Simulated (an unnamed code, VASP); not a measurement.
# In2S2O: VASP beside the unnamed code

Wanted: the spread between two codes on one cell, functional and k mesh. The cell is invented: As first built, before any earlier steps moved the atoms (in the runner's words): it takes the In2S3 structure with some of its atoms replaced by other elements, volume scaled by an estimate. It may not be a known or stable phase. The cell is taken from a series of runs on this material, whose earlier steps may have relaxed, scaled, displaced or heated it; both programs get it as it stands.

Method: plane waves, with VASP 6.6.1 beside it; single point at PBE, in the unnamed code.

**1. The starting structure**

Symmetry: Imm2, No. 44, orthorhombic system. Conventional cell: a = 4.020 Å, b = 11.583 Å, c = 5.558 Å, α = 90.00°, β = 90.00°, γ = 90.00°. In has 1 O at 2.01 Å and 3 S at 2.50 to 2.54 Å nearest. Nearest to S lie 3 In at 2.50 to 2.54 Å. Nearest to O lie 2 In at 2.01 Å. As first built, before any earlier steps moved the atoms (in the runner's words): sites of the In2S3 structure (space group 44) filled with other elements, volume scaled by an estimate. Farther neighbours and most contacts between anions are not listed.

As a file:

```cif
data_structure
_symmetry_space_group_name_H-M 'P 1'
_symmetry_Int_Tables_number 1
_cell_length_a 6.7308
_cell_length_b 6.7308
_cell_length_c 6.7308
_cell_angle_alpha 145.252
_cell_angle_beta 61.263
_cell_angle_gamma 131.232
_cell_volume 129.38
loop_
_atom_site_label
_atom_site_type_symbol
_atom_site_fract_x
_atom_site_fract_y
_atom_site_fract_z
_atom_site_occupancy
In1 In 0.82178 0.97334 0.84844 1
In2 In 0.12490 0.97334 0.15156 1
S3 S 0.09354 0.75356 0.33998 1
S4 S 0.41357 0.75356 0.66002 1
O5 O 0.79620 0.79620 0.00000 1
```

**2. VASP: single point, PBE**

With cell and atoms fixed, the geometry can't cause a difference; cores, projectors, grids and the points listed under the comparison can.

Lines of VASP's logs that name or quote its potential files are left out.

INCAR

```
SYSTEM = In2S2O
PREC = Accurate
ENCUT = 670
EDIFF = 1E-06
NELM = 100
ISMEAR = -1
SIGMA = 0.05
LREAL = .FALSE.
ALGO = Normal
GGA = PE
NBANDS = 28
LORBIT = 11
LWAVE = .FALSE.
LCHARG = .FALSE.
KPAR = 2
ISIF = 2
```

POSCAR

```
In2S2O
1.0
   -2.0098546725      5.7915617127      2.7787780445
    2.0098546725     -5.7915617127      2.7787780445
    2.0098546725      5.7915617127     -2.7787780445
In S O
2 2 1
Direct
    0.8217842011      0.9733416667      0.8484425344
    0.1248991323      0.9733416667      0.1515574656
    0.0935413069      0.7535569008      0.3399844061
    0.4135725048      0.7535569008      0.6600155939
    0.7962038449      0.7962038449      0.0000000000
```

KPOINTS

```
Automatic mesh
0
Gamma
7 7 7
0 0 0
```

The projector-augmented-wave data sets are In_d_GW, S_GW and O_GW (PBE family, release 64).

On the command line:

```console
$ mpirun -np 2 vasp_std
```

Numbers of over 12 decimals in the logs are rounded to 6 here.

What it wrote:

```text
[banner, memory and clock lines left out]
running    2 mpi-ranks, on    1 nodes
 distrk:  each k-point on    1 cores,    2 groups
 distr:  one band on    1 cores,    1 groups

 POSCAR found type information on POSCAR InS O
 POSCAR found :  3 types and       5 ions
 LDA part: xc-table for (Slater+PW92), standard interpolation
 POSCAR, INCAR and KPOINTS ok, starting setup
 FFT: planning ... GRIDC
 FFT: planning ... GRID_SOFT
 FFT: planning ... GRID
 WAVECAR not read
 entering main loop
       N       E                     dE             d eps       ncg     rms          rms(c)
DAV:   1     0.550785681280E+03    0.55079E+03   -0.20048E+04  4844   0.687E+03
DAV:   2     0.108831561560E+03   -0.44195E+03   -0.42750E+03  6868   0.130E+03
DAV:   3    -0.838270555448E+01   -0.11721E+03   -0.11282E+03  7004   0.547E+02
DAV:   4    -0.243549242238E+02   -0.15972E+02   -0.15706E+02  7168   0.153E+02
DAV:   5    -0.254304184125E+02   -0.10755E+01   -0.10667E+01  7152   0.400E+01    0.155E+01
DAV:   6    -0.220583832752E+02    0.33720E+01   -0.13925E+01  7168   0.156E+02    0.672E+00
DAV:   7    -0.220754692861E+02   -0.17086E-01   -0.35366E+00  6744   0.277E+01    0.662E+00
DAV:   8    -0.220557248140E+02    0.19744E-01   -0.41678E-01  6776   0.110E+01    0.373E+00
DAV:   9    -0.220532365646E+02    0.24882E-02   -0.16890E-01  7120   0.905E+00    0.102E+00
DAV:  10    -0.220507345545E+02    0.25020E-02   -0.60194E-02  7136   0.588E+00    0.167E-01
DAV:  11    -0.220509504827E+02   -0.21593E-03   -0.58334E-03  7168   0.212E+00    0.147E-01
DAV:  12    -0.220511096799E+02   -0.15920E-03   -0.73362E-04  7000   0.456E-01    0.535E-02
DAV:  13    -0.220511434516E+02   -0.33772E-04   -0.21991E-04  7104   0.445E-01    0.248E-02
DAV:  14    -0.220511453947E+02   -0.19432E-05   -0.43894E-05  6520   0.114E-01    0.142E-02
DAV:  15    -0.220511475338E+02   -0.21390E-05   -0.99489E-06  5400   0.620E-02    0.674E-03
DAV:  16    -0.220511470375E+02    0.49629E-06   -0.23290E-06  3488   0.717E-02
   1 F= -.22051147E+02 E0= -.22051147E+02  d E =-.112671E-07
```

Parts of OUTCAR (step 2):

```text
ion  position               nearest neighbor table
   1  0.822  0.973  0.848-   5 2.01   4 2.50   3 2.54   3 2.54
   2  0.125  0.973  0.152-   5 2.01   3 2.50   4 2.54   4 2.54
   3  0.094  0.754  0.340-   2 2.50   1 2.54   1 2.54
   4  0.414  0.754  0.660-   1 2.50   2 2.54   2 2.54
   5  0.796  0.796  0.000-   2 2.01   1 2.01

  LATTYP: Found a body centered orthorhombic cell.
 ALAT       =     4.0197093450
 B/A-ratio  =     1.3825766024
 C/A-ratio  =     2.8815823313

 Subroutine GETGRP returns: Found  4 space group operations
 (whereof  4 operations were pure point group operations)

The static configuration has the point symmetry C_2v.

 Found     64 irreducible k-points:

   k-points           NKPTS =     64   k-points in BZ     NKDIM =     64   number of bands    NBANDS=     28

   dimension x,y,z NGX =    60 NGY =   60 NGZ =   60
   dimension x,y,z NGXF=   120 NGYF=  120 NGZF=  120

   ENCUT  =  670.0 eV  49.24 Ry    7.02 a.u.  14.21 14.21 14.21*2*pi/ulx,y,z

   NELECT =      44.0000    total number of electrons

 k-points in reciprocal lattice and weights: Automatic mesh
   0.00000000  0.00000000  0.00000000       0.003
   0.14285714  0.00000000 -0.00000000       0.012
   0.28571429  0.00000000  0.00000000       0.012
   0.42857143  0.00000000 -0.00000000       0.012
   0.00000000  0.14285714 -0.00000000       0.012
   0.14285714  0.14285714 -0.00000000       0.023
   0.28571429  0.14285714  0.00000000       0.023
   0.42857143  0.14285714 -0.00000000       0.023
  -0.42857143  0.14285714  0.00000000       0.023
[...]
0.42857143 -0.42857143  0.42857143       0.006
  -0.42857143 -0.42857143  0.42857143       0.006

 average (electrostatic) potential at core
       1 -76.2022       2 -76.2022       3 -92.5048       4 -92.5048       5 -72.1381

 E-fermi :   1.9567

 k-point     1 :       0.0000    0.0000    0.0000
  band No.  band energies     occupation
    ...
     18      -0.4707      2.00000
     19       0.0822      2.00000
     20       0.8683      2.00000
     21       1.0240      2.00000
     22       1.0778      2.00000
     23       2.6420      0.00000
     24       5.0293      0.00000
     25       6.2859      0.00000
     26       6.5525      0.00000
     27       7.6929      0.00000
    ...

 k-point     2 :       0.1429    0.0000   -0.0000
  band No.  band energies     occupation
    ...
     18      -0.4502      2.00000
     19       0.0838      2.00000
     20       0.6706      2.00000
     21       0.9075      2.00000
     22       1.0559      2.00000
     23       2.9762      0.00000
     24       4.9704      0.00000
     25       6.1828      0.00000
     26       6.5476      0.00000
     27       7.7316      0.00000
    ...

 k-point     3 :       0.2857    0.0000    0.0000
  band No.  band energies     occupation
    ...
     18      -0.3339      2.00000
     19       0.0624      2.00000
     20       0.2931      2.00000
     21       0.8077      2.00000
     22       1.0183      2.00000
     23       3.5562      0.00000
     24       4.7489      0.00000
     25       5.9540      0.00000
     26       6.5854      0.00000
     27       7.7842      0.00000
    ...

  Total        0.0753934     -0.1146027     -0.0621771      0.0000000      0.0000000      0.0000000
  in kB        0.9336190     -1.4191592     -0.7699581      0.0000000      0.0000000      0.0000000
  external PRESSURE =      -0.4184994 kB  Pullay stress =       0.0000000 kB

  energy-cutoff  :      670.00
  volume of cell :      129.38
      direct lattice vectors                 reciprocal lattice vectors
    -2.009854672  5.791561713  2.778778045     0.000000000  0.086332500  0.179935206
     2.009854672 -5.791561713  2.778778045     0.248774206  0.000000000  0.179935206
     2.009854672  5.791561713 -2.778778045     0.248774206  0.086332500  0.000000000

 POSITION                                       TOTAL-FORCE (eV/Angst)
 -----------------------------------------------------------------------------------
      2.00985      4.03605      2.63062        -0.000000      0.034090     -0.025721
      2.00985     -4.03605      2.63062        -0.000000     -0.034090     -0.025721
      2.00985     -1.85348      1.40916         0.000000      0.022120     -0.019990
      2.00985      1.85348      1.40916         0.000000     -0.022120     -0.019990
      0.00000      0.00000      4.42495        -0.000000      0.000000      0.091421
 -----------------------------------------------------------------------------------
    total drift:                                0.000009     -0.000027     -0.000274

  FREE ENERGIE OF THE ION-ELECTRON SYSTEM (eV)
  ---------------------------------------------------
  free  energy   TOTEN  =       -22.0511470375 eV

  energy  without entropy=      -22.0511470262  energy(sigma->0) =      -22.05114703

 total charge
# of ion       s       p       d       f       tot
--------------------------------------------------
    1        0.706   0.606   9.993   0.044  11.350
    2        0.706   0.606   9.993   0.044  11.350
    3        1.334   2.331   0.020   0.000   3.685
    4        1.334   2.331   0.020   0.000   3.685
    5        1.548   3.332   0.000   0.000   4.880
--------------------------------------------------
tot          5.627   9.205  20.027   0.089  34.948

[... 3 further parts left out ...]
```

The gap is read on the k-mesh alone, so it is an upper bound where the band edges lie off the mesh.

**3. The unnamed code: single point, PBE**

The unnamed code runs on its default PAW (the set named soft_2) files.

The same cell, functional, mesh and smearing now go to the unnamed code, which takes its cutoff from its data sets.

input.yaml

```yaml
crystal:
  lattice:
    - [-2.0098546725, 5.7915617127, 2.7787780445]
    - [2.0098546725, -5.7915617127, 2.7787780445]
    - [2.0098546725, 5.7915617127, -2.7787780445]
  atoms:
    - { symbol: In, position: [0.8217842011, 0.9733416667, 0.8484425344] }
    - { symbol: In, position: [0.1248991323, 0.9733416667, 0.1515574656] }
    - { symbol: S, position: [0.0935413069, 0.7535569008, 0.3399844061] }
    - { symbol: S, position: [0.4135725048, 0.7535569008, 0.6600155939] }
    - { symbol: O, position: [0.7962038449, 0.7962038449, 0.0] }
hamiltonian:
  xc: pbe
  pseudopotentials: { kind: paw }
kpoints:
  mp_grid: { grid: [7, 7, 7] }
scf:
  occupations: { method: fermi_dirac, width: 0.05 }
  n_extra_bands: 5
output:
  forces: true
  stress: true
  eigenvalues: true
```

On the command line:

```console
$ dft run input.yaml --threads 2 --pin off --max-ram 4608MiB --backend cpu --events-out ev --progress --plain --runs-dir out
```

What it wrote:

```text
basis.fft_grid_basis auto: the FFT boxes are laid along the combinations [[1, 1, 0], [0, 1, 1], [0, 0, 1]] of the cell's own vectors, 5.558, 4.020 and 6.731 Å long. The dense box has 40×27×45 points. Along the cell's own vectors, as sized, it would have 45×45×45, 1.88 times as many. Of the 4 symmetry operations that the crystal satisfies within crystal.symmetry.tolerance (time reversal apart; of a slab, those that ke [...]
scf.n_extra_bands = 5 over 22 filled bands (N_el = 44.0): the run solves 27 bands
Engine: dft, aarch64-unknown-linux-gnu
Pseudopotentials: kind: paw
Pseudopotential: In, paw, valence charge 13, recommended cutoff 420 eV (normal), In.paw
Pseudopotential: S, paw, valence charge 6, recommended cutoff 420 eV (normal), S.paw
Pseudopotential: O, paw, valence charge 6, recommended cutoff 420 eV (normal), O.paw
Functional definition: PBE
  parameter kappa = 0.804
  parameter beta = 0.066725
  exchange = pbe_x(kappa = kappa, mu = beta*pi^2/3)
  correlation = pbe_c(beta = beta)
Crystal: 5 atoms, lattice volume = 129.382 Å³
Basis set: ecut = 420 eV, 2549 PW (Γ), FFT grids on a1+a2, a2+a3, a3, exchange–correlation on 80×54×90 points (8 copies of the dense FFT grid, shifted against one another)
Bands: 27, of which v1, the nominal top of the filled ones, is band 22 counted from 1 (21 counted from 0)
Symmetry: 4 space group operations
Space group: Imm2 (ITA 44), of the structure as read, at distance tolerance 5.1e-5 Å
k-points: 64 of 343 (time reversal used)
Non-local potential: In, projectors of the file, l = 0: 2, l = 1: 2, l = 2: 2, l = 3: 2
Non-local potential: S, projectors of the file, l = 0: 2, l = 1: 2, l = 2: 2
Non-local potential: O, projectors of the file, l = 0: 2, l = 1: 2, l = 2: 1
PAW form: soft (Blöchl's): semilocal exchange-correlation on the pseudo side does not see the compensation charge
PAW one-centre angular grid: In, 590 points (default); XC on 64 Gauss nodes
PAW one-centre angular grid: S, 110 points (default); XC on 64 Gauss nodes
PAW one-centre angular grid: O, 110 points (default); XC on 64 Gauss nodes
Initial density: superposition of atomic densities (neutral atoms: chi_scale 0, normalization atom), corrected by the library's trained network
Initial wavefunctions: pseudopotential atomic-orbital guess
Functional: x = pbe(κ = 0.804, μ = 0.219515), c = pbe(β = 0.066725)
SCF iter   1: F=—  HF=-13568.462443 eV  |F-HF|=—  |Δ(HF+E_count)|=         —  Δρ=1.54e-3  dr2=3.95e-3  ethr=1.77e-3  ⟨swp⟩=6.4  Hψ=7992  notcnv=0
preconditioner: auto → Resta (q_TF=auto, 2.279 Å⁻¹)  ε∞=3.6  [insulator: Δε(μ)=1.590 eV  Ē_g=13.380 eV  σ=0.050 eV  W_gap=1.00  n_scr=34 (ndim 8)  ℏωp=21.7 eV  f_vac=0.134  D(μ)=0.00/eV (n_scr^D=0)  ε∞_Penn≈3.6]
SCF iter   2: F=—  HF=-13568.463133 eV  |F-HF|=—  |Δ(HF+E_count)|=   6.90e-4  Δρ=7.85e-4  dr2=9.26e-4  ethr=8.97e-6  ⟨swp⟩=2.0  Hψ=3690  notcnv=0
SCF iter   3: F=—  HF=-13568.463227 eV  |F-HF|=—  |Δ(HF+E_count)|=   9.32e-5  Δρ=4.86e-4  dr2=2.85e-4  ethr=2.10e-6  ⟨swp⟩=2.0  Hψ=3078  notcnv=0
SCF iter   4: F=—  HF=-13568.463318 eV  |F-HF|=—  |Δ(HF+E_count)|=   9.09e-5  Δρ=1.28e-4  dr2=2.18e-5  ethr=6.47e-7  ⟨swp⟩=2.0  Hψ=2172  notcnv=0
SCF iter   5: F=—  HF=-13568.463370 eV  |F-HF|=—  |Δ(HF+E_count)|=   5.22e-5  Δρ=3.38e-5  dr2=2.28e-6  ethr=4.95e-8  ⟨swp⟩=2.0  Hψ=2230  notcnv=0
SCF iter   6: F=—  HF=-13568.463374 eV  |F-HF|=—  |Δ(HF+E_count)|=   3.80e-6  Δρ=1.17e-5  dr2=2.43e-7  ethr=5.18e-9  ⟨swp⟩=2.0  Hψ=2230  notcnv=0
SCF iter   7: F=-13568.463374 eV  HF=-13568.463374 eV  |F-HF|=1.79e-8  |Δ(HF+E_count)|=   5.13e-7  Δρ=2.56e-6  dr2=1.20e-8  ethr=2.27e-10  ⟨swp⟩=8.2  Hψ=7522  notcnv=0
SCF 1 converged in 7 iterations: F = -13568.463374 eV  dr2 = 1.20e-8
  greatest PAW one-centre occupation: 0.985 electrons in one spin orbital (limit 2), on the In atom at site 1 (counted from 0), in its partial waves of l = 2
SCF converged after 7 iterations
Free energy (F): -13568.463374 eV
Harris-Foulkes:  -13568.463374 eV  (|F-HF|=1.79e-8)
Internal energy: -13568.463374 eV  (E = F + TS)
E sigma→0 (E₀):  -13568.463374 eV
Fermi energy:    4.475690 eV
--- Per-component energies (eV) ---
  E_band       = -216.880779
  E_kinetic    = 871.321208
  E_local      = -3857.101853  (includes V_loc(G=0)·N_el)
  E_nonlocal   = 843.328832
  E_hartree    = 1524.336339
  E_xc         = -694.776003
  E_vxc        = -462.721547  (∫ρ·V_xc dr)
  E_paw        = -9673.803601  (= ΣΔE_a)
  E_vpaw       = -660.382636  (= ΣTr[D̂ρ^β])
  E_aug_tail   = 0.002439  (compensation charges beyond the density's cutoff)
  E_ewald      = -2581.770735
  E_smearing   = -0.000000  (= −TS)
  E_closure    = 0.000000  (closes the sum)
  Σ components = -13568.463374   (vs F -13568.463374, Δ=0.00e0)
--- Forces (eV/Å), atoms counted from 1 ---
  atom   1  In    -0.00000000     0.04009944    -0.02574949
  atom   2  In     0.00000000    -0.04009944    -0.02574949
  atom   3  S     -0.00000000     0.02428610    -0.01692609
  atom   4  S      0.00000000    -0.02428610    -0.01692609
  atom   5  O      0.00000000    -0.00000000     0.08532864
  max |Σ_I F_I| component: 2.25e-5 eV/Å
--- Stress (GPa, compression-positive) ---
        0.173041       0.000000       0.000000
        0.000000      -0.086000      -0.000000
        0.000000      -0.000000       0.004480
  P = ⅓ Tr σ = 0.0305 GPa (0.305 kbar)
--- Band table (eV; the first three rows and the last of 64) ---
  k-point 0: bands = [... 18 lower, 2.6005, 3.3912, 3.5406, 3.5892, 5.1698, 7.5553, 8.8108, 9.0740, ... 1 higher]
  k-point 1: bands = [... 18 lower, 2.4125, 3.2319, 3.3598, 3.4983, 5.7644, 8.1078, 8.8425, 9.2509, ... 1 higher]
  k-point 2: bands = [... 18 lower, 2.4032, 2.8842, 3.1229, 3.3313, 6.6355, 8.2490, 8.4940, 8.8819, ... 1 higher]
  k-point 63: bands = [... 18 lower, 2.5063, 2.7072, 3.0386, 3.4803, 6.9369, 7.0820, 8.0870, 8.9992, ... 1 higher]
```

The job ended after 10 s (2 threads of Arm Neoverse V2, shared host; peak memory 0.45 GiB).

The run ends at a pressure of 0.03 GPa, with forces up to 0.085 eV/Å.

**4. Differences**

Known differences besides the potentials themselves: the cutoff is 420 eV in the unnamed code and 670 eV in VASP; VASP leaves aspherical gradient terms in its spheres out (LASPH is not set), the unnamed code keeps them. Total energies have different zeros and are not compared.

Both answers:

```
                                        quantity  unnamed  VASP  difference
                                  pressure (GPa)    0.03  -0.04       +0.07
pressure without the unnamed code's Pulay correction (GPa)   -0.10  -0.04       -0.05
                          gap on the k mesh (eV)   1.579  1.561      +0.018
```

Forces (eV/Å; atoms numbered as in POSCAR):

```
atom        unnamed x, y, z           VASP x, y, z
 In1   0.000, 0.040, -0.026   0.000, 0.034, -0.026
 In2  0.000, -0.040, -0.026  0.000, -0.034, -0.026
  S3   0.000, 0.024, -0.017   0.000, 0.022, -0.020
  S4  0.000, -0.024, -0.017  0.000, -0.022, -0.020
  O5    0.000, 0.000, 0.085    0.000, 0.000, 0.091
```

The forces differ by 3.0 meV/Å r.m.s., which is 10.0 % of the r.m.s. force of 0.03 eV/Å (both taken over all components). A gap on the mesh is an upper bound, since the band edges may lie between its points. The unnamed code's pressure holds a Pulay correction of 0.13 GPa; VASP's holds none.

**5. Further runs**

Further runs change the set-up of one program: the unnamed code's method, potentials or start, or VASP's data sets, cutoff or form of LDA. The table gives the unnamed code less VASP for each quantity, since a change that brings one quantity closer may part another.

```csv
run,r.m.s. force difference (meV/Å),pressure (GPa),gap on the k mesh (eV),pressure without the unnamed code's Pulay correction (GPa)
as above,3.0,0.072,0.018,-0.054
"VASP with the data sets In_d, S_h and O_h and a cutoff of 1230 eV",24,-0.073,0.019,-0.20
```

**6. Outcome**

| Item | Value |
| --- | --- |
| r.m.s. force difference (single point, PBE) | 3.0 meV/Å |

The r.m.s. force difference is 3.0 meV/Å (single point, PBE), within the 12 meV/Å picked in this series as the mark of a large difference. Single point, PBE, VASP with the data sets In_d, S_h and O_h and a cutoff of 1230 eV: r.m.s. force difference goes from 3.0 to 24 meV/Å; the difference in pressure goes from 0.072 to -0.073 GPa; the difference in pressure without the unnamed code's Pulay correction goes from -0.054 to -0.20 GPa. How closely two codes agree says nothing of how well the functional describes the real material.

[Lines on the potential files, build, host, timing and source positions are cut from VASP's logs without a mark.]

[Logs are printed without paths, hosts, clocks, repeated set-up lines and the standing remarks that a program may print on its own settings, such as how far it seeks lower states.]

[Hosts, paths, dates, database ids (printed as entryN), source tags and the programs' standing remarks are cut or masked in the printed files.]
